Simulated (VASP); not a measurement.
Wanted: the native input for a VASP 6.6.1 run.

```
Task                   : single point
Functional             : PBE
Potentials or basis    : VASP PAW PBE potentials, release 64 (Au, Sn_d)
Cutoff                 : 520 eV
k mesh                 : 2 × 2 × 3
Occupations            : gaussian, width 0.1 eV
Spin                   : no spin polarisation
Dipole correction      : no
Further INCAR settings : LREAL = Auto; ALGO = Fast; EDIFF = 1e-06; NBANDS = 108
```

The structure of Sn8Au7 (a cell with a defect) lies in POSCAR:

```
Sn8Au7
1.0
    4.2908423200      7.4319569100      0.0000000000
   -4.2908423200      7.4319569100      0.0000000000
    0.0000000000      0.0000000000      5.4824140000
Au Sn
7 8
Direct
   -0.0009982768      0.5009055079     -0.0691576740
    0.0049087297      0.9979594368      0.0024755518
    0.0087221801      0.9961513802      0.4966793825
    0.4959687204      0.5068080839      0.0024779230
    0.4941462278      0.5105996406      0.4966832129
    0.4960568143      0.9979675906      0.0024839423
    0.4942852480      0.9959764871      0.4966903266
    0.1471224505      0.2048034328      0.2623915304
    0.3335355079      0.3336042589      0.7331345280
    0.1470168869      0.6490003763      0.2624022921
    0.3323557226      0.8342448249      0.7679950839
    0.6656841920      0.1675770977      0.2353025510
    0.8316827133      0.3336693070      0.7332443336
    0.7028983996      0.6489232164      0.2623758439
    0.8317969149      0.8354540057      0.7332000101
```

These files were run (other wordings do the same):

INCAR

```
  ALGO = Fast
  EDIFF = 1E-6
  ENCUT = 520
  GGA = PE
  ISIF = 2
  ISMEAR = 0
  LASPH = True
  LCHARG = False
  LREAL = Auto
  LWAVE = False
  NBANDS = 108
  NELM = 60
  PREC = Accurate
  SIGMA = 0.1
```

KPOINTS

```
k-points
0
Gamma
  2 2 3
```

Potentials or basis: VASP PAW PBE potentials, release 64 (Au, Sn_d).

Launch:

```bash
$ cat potpaw_PBE.64/Au/POTCAR potpaw_PBE.64/Sn_d/POTCAR > POTCAR
$ mpirun -np 1 vasp_std > vasp.out
```

It gave:

```json
{
 "Pressure": "4.1 GPa",
 "Largest force": "0.534 eV/Å",
 "Band gap on the k mesh": "none (metal or under the smearing width)"
}
```

Caveat: the k mesh is coarse (spacing up to 0.42 Å⁻¹), so the values aren't converged.

Run time: 6.2 min on 1 thread of Intel(R) Xeon(R) Platinum 8488C (Sapphire Rapids), on a shared host, peak memory 0.5 GiB.
